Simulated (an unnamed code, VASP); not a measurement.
# ZnPS3 (ZnPS3 monolayer (from C2/m)): VASP beside the unnamed code

Aim: how closely do two programs agree when they are given the same cell, functional and k mesh? The cell is taken from a series of runs on this material, whose earlier steps may have relaxed, scaled, displaced or heated it; both programs get it as it stands.

Method: plane waves, with VASP 6.6.1 beside it; PBE0, in the unnamed code.

## 1. The structure

The cell holds 10 atoms: 2 Zn, 2 P and 6 S. Its edges and angles: a = 5.906 Å, b = 5.906 Å, c = 33.000 Å, α = 90.0°, β = 90.0°, γ = 120.0°. Vacuum lies along c.

Coordinates:

```
Zn P S
1.0
     5.90638   -0.00003    0.00000
    -2.95290    5.11525    0.00000
     0.00000    0.00000   33.00000
Zn P S
2 2 6
Direct
  0.99976 0.00024 0.50000
  0.66632 0.33368 0.50000
  0.33313 0.66705 0.46677
  0.33295 0.66687 0.53323
  0.99891 0.66702 0.45159
  0.66733 0.00125 0.45159
  0.33311 0.33282 0.45159
  0.33298 0.00109 0.54841
  0.99875 0.33267 0.54841
  0.66718 0.66689 0.54841
```

## 2. VASP: single point, PBE0

With cell and atoms fixed, the geometry can't cause a difference; cores, projectors, grids and the points listed under the comparison can.

Lines of VASP's logs that name or quote its potential files are left out.

The run reads the wave functions of an earlier VASP run, which isn't shown here.

INCAR

```
SYSTEM = ZnPS3
PREC = Accurate
ENCUT = 400
EDIFF = 1E-06
NELM = 100
ISMEAR = 0
SIGMA = 0.01
LREAL = .FALSE.
ALGO = Normal
LHFCALC = .TRUE.
AEXX = 0.25
GGA = PE
LASPH = .TRUE.
NBANDS = 45
PRECFOCK = Fast
LORBIT = 11
LWAVE = .FALSE.
LCHARG = .FALSE.
ISIF = 2
LDIPOL = .TRUE.
IDIPOL = 3
DIPOL = 0.5 0.5 0.5
LVHAR = .TRUE.
```

POSCAR

```
ZnPS3
1.0
    5.9063822718     -0.0000253672      0.0000000000
   -2.9528956984      5.1152476515      0.0000000000
    0.0000000000      0.0000000000     33.0000000000
Zn P S
2 2 6
Direct
    0.9997585434      0.0002414566      0.5000000000
    0.6663234566      0.3336765434      0.5000000000
    0.3331333213      0.6670513213      0.4667735712
    0.3329486787      0.6668666787      0.5332264288
    0.9989065916      0.6670230313      0.4515909098
    0.6673325525      0.0012505525      0.4515895148
    0.3331050313      0.3328245916      0.4515909098
    0.3329769687      0.0010934084      0.5484090902
    0.9987494475      0.3326674475      0.5484104852
    0.6671754084      0.6668949687      0.5484090902
```

KPOINTS

```
Automatic mesh
0
Gamma
2 2 1
0 0 0
```

Potentials, in the order of the species: Zn, P and S (PBE family, release 64).

Started as:

```bash
$ export OMP_NUM_THREADS=3
$ mpirun -np 1 vasp_std
```

Numbers of over 12 decimals in the logs are rounded to 6 here.

The program printed:

```text
[banner, memory and clock lines left out]
running    1 mpi-ranks, on    1 nodes
 distrk:  each k-point on    1 cores,    1 groups
 distr:  one band on    1 cores,    1 groups
 Offloading initialized ...    1 GPUs detected
 POSCAR found type information on POSCAR ZnP S
 POSCAR found :  3 types and      10 ions
 LDA part: xc-table for (Slater+PW92), standard interpolation
 found WAVECAR, reading the header
 POSCAR, INCAR and KPOINTS ok, starting setup
 FFT: planning ... GRIDC
 FFT: planning ... GRID_SOFT
 FFT: planning ... GRID
 reading WAVECAR
 the WAVECAR file was read successfully
 initial charge from wavefunction
 entering main loop
       N       E                     dE             d eps       ncg     rms          rms(c)
DAV:   1    -0.560990072814E+02   -0.56099E+02   -0.18198E+00   372   0.299E+01    0.363E+00
DAV:   2    -0.561325059079E+02   -0.33499E-01   -0.76932E-01   340   0.900E+00    0.254E+00
DAV:   3    -0.561351896489E+02   -0.26837E-02   -0.87633E-02   404   0.252E+00    0.157E+00
DAV:   4    -0.561352242222E+02   -0.34573E-04   -0.13158E-02   324   0.696E-01    0.854E-01
DAV:   5    -0.561346997381E+02    0.52448E-03   -0.12083E-03   308   0.183E-01    0.474E-01
DAV:   6    -0.561345592722E+02    0.14047E-03   -0.35561E-04   311   0.908E-02    0.262E-01
DAV:   7    -0.561345195823E+02    0.39690E-04   -0.62862E-05   319   0.352E-02    0.152E-01
DAV:   8    -0.561345054418E+02    0.14141E-04   -0.12286E-05   287   0.165E-02    0.863E-02
DAV:   9    -0.561345046128E+02    0.82896E-06   -0.66902E-06   295   0.111E-02
   1 F= -.56134505E+02 E0= -.56134505E+02  d E =-.590540E-36
```

Hardware: 1 × NVIDIA H100 80GB HBM3 (shared with other runs) with 1 MPI rank × 3 threads of AMD EPYC 7R13 (Zen 3), shared host.

From OUTCAR (step 2):

```text
ion  position               nearest neighbor table
   1  1.000  0.000  0.500-   8 2.53   5 2.53   6 2.53   9 2.53   7 2.53  10 2.53
   2  0.666  0.334  0.500-   7 2.53  10 2.53   9 2.53   6 2.53   8 2.53   5 2.53
   3  0.333  0.667  0.467-   5 2.04   7 2.04   6 2.04   4 2.19
   4  0.333  0.667  0.533-  10 2.04   8 2.04   9 2.04   3 2.19
   5  0.999  0.667  0.452-   3 2.04   1 2.53   2 2.53
   6  0.667  0.001  0.452-   3 2.04   1 2.53   2 2.53
   7  0.333  0.333  0.452-   3 2.04   2 2.53   1 2.53
   8  0.333  0.001  0.548-   4 2.04   1 2.53   2 2.53
   9  0.999  0.333  0.548-   4 2.04   2 2.53   1 2.53
  10  0.667  0.667  0.548-   4 2.04   2 2.53   1 2.53

  LATTYP: Found a base centered orthorhombic cell.
 ALAT       =     5.9066557338
 B/A-ratio  =     1.7319438878
 C/A-ratio  =     5.5869177903

 Subroutine GETGRP returns: Found  4 space group operations
 (whereof  2 operations were pure point group operations)

The static configuration has the point symmetry C_2 .
 The point group associated with its full space group is C_2h.

 Found      3 irreducible k-points:

   k-points           NKPTS =      3   k-points in BZ     NKDIM =      4   number of bands    NBANDS=     45

   dimension x,y,z NGX =    40 NGY =   40 NGZ =  216
   dimension x,y,z NGXF=    80 NGYF=   80 NGZF=  432

   ENCUT  =  400.0 eV  29.40 Ry    5.42 a.u.   9.63  9.63 53.81*2*pi/ulx,y,z

   NELECT =      70.0000    total number of electrons

 k-points in reciprocal lattice and weights: Automatic mesh
   0.00000000  0.00000000  0.00000000       0.250
   0.50000000  0.00000000  0.00000000       0.500
   0.50000000  0.50000000  0.00000000       0.250

  exchange ACFDT corr.  =         0.00000000  see jH, gK, PRB 81, 115126

 dipolmoment           0.000000      0.000000     -0.000000 electrons x Angstroem

 average (electrostatic) potential at core
       1 -34.8174       2 -34.8174       3 -90.3811       4 -90.3811       5 -91.1996
       6 -91.2001       7 -91.1996       8 -91.1996       9 -91.2001      10 -91.1996

 E-fermi :  -5.4132

 k-point     1 :       0.0000    0.0000    0.0000
  band No.  band energies     occupation
    ...
     31      -6.7241      2.00000
     32      -6.1357      2.00000
     33      -6.1352      2.00000
     34      -5.5815      2.00000
     35      -5.5807      2.00000
     36      -0.9249      0.00000
     37       0.1594      0.00000
     38       0.5633      0.00000
     39       0.5648      0.00000
     40       0.5904      0.00000
    ...

 k-point     2 :       0.5000    0.0000    0.0000
  band No.  band energies     occupation
    ...
     31      -6.8547      2.00000
     32      -6.6961      2.00000
     33      -6.3185      2.00000
     34      -5.6429      2.00000
     35      -5.5017      2.00000
     36      -0.5951      0.00000
     37      -0.2252      0.00000
     38      -0.0327      0.00000
     39       0.2903      0.00000
     40       0.3525      0.00000
    ...

 k-point     3 :       0.5000    0.5000    0.0000
  band No.  band energies     occupation
    ...
     31      -6.8545      2.00000
     32      -6.6956      2.00000
     33      -6.3180      2.00000
     34      -5.6427      2.00000
     35      -5.5011      2.00000
     36      -0.5946      0.00000
     37      -0.2255      0.00000
     38      -0.0322      0.00000
     39       0.2920      0.00000
     40       0.3482      0.00000
    ...

  Total        0.1848494      0.1784028     -0.0768420     -0.0055837      0.0104689      0.0060446
  in kB        0.2970486      0.2866890     -0.1234832     -0.0089730      0.0168233      0.0097136
  external PRESSURE =       0.1534181 kB  Pullay stress =       0.0000000 kB

  energy-cutoff  :      400.00
  volume of cell :      997.01
      direct lattice vectors                 reciprocal lattice vectors
     5.906382272 -0.000025367  0.000000000     0.169308797  0.097737442 -0.000000000
    -2.952895698  5.115247651  0.000000000     0.000000840  0.195494441 -0.000000000
     0.000000000  0.000000000 33.000000000    -0.000000000 -0.000000000  0.030303030

 POSITION                                       TOTAL-FORCE (eV/Angst)
 -----------------------------------------------------------------------------------
      5.90424      0.00121     16.50000        -0.001304      0.000753      0.000000
      2.95025      1.70682     16.50000         0.001304     -0.000753      0.000000
     -0.00212      3.41212     15.40353        -0.001023     -0.001772     -0.042056
     -0.00267      3.41118     17.59647         0.001023      0.001772      0.042056
      3.93027      3.41196     14.90250         0.452695      0.000133     -0.024918
      3.93783      0.00638     14.90245        -0.227669     -0.394306     -0.021735
      0.98465      1.70247     14.90250        -0.226208      0.392126     -0.024918
      1.96346      0.00558     18.09750         0.226208     -0.392126      0.024918
      4.91666      1.70165     18.09755         0.227669      0.394306      0.021735
      1.97132      3.41132     18.09750        -0.452695     -0.000133      0.024918
 -----------------------------------------------------------------------------------
    total drift:                               -0.000001      0.000001     -0.000005

  FREE ENERGIE OF THE ION-ELECTRON SYSTEM (eV)
  ---------------------------------------------------
  free  energy   TOTEN  =       -56.1345046128 eV

  energy  without entropy=      -56.1345046128  energy(sigma->0) =      -56.13450461

 vacuum level on the upper side and lower side of the slab         1.901         1.901

 total charge
# of ion       s       p       d       tot
------------------------------------------
    1        0.415   0.379   9.852  10.646
    2        0.415   0.379   9.852  10.646
    3        0.982   1.437   0.000   2.419
    4        0.982   1.437   0.000   2.419
    5        1.350   2.389   0.000   3.740
    6        1.351   2.389   0.000   3.739
    7        1.350   2.389   0.000   3.740
    8        1.350   2.389   0.000   3.740
    9        1.351   2.389   0.000   3.739
   10        1.350   2.389   0.000   3.740
--------------------------------------------------
tot         10.898  17.965  19.704  48.567
```

(Part 1 of 2 ends here.)

[Lines on the potential files, build, host, timing and source positions are cut from VASP's logs without a mark.]

[Logs are printed without paths, hosts, clocks, repeated set-up lines and the standing remarks that a program may print on its own settings, such as how far it seeks lower states.]

[Hosts, paths, dates, database ids (printed as entryN), source tags and the programs' standing remarks are cut or masked in the printed files.]

[VASP runs that did not converge can be left out without a line of their own.]
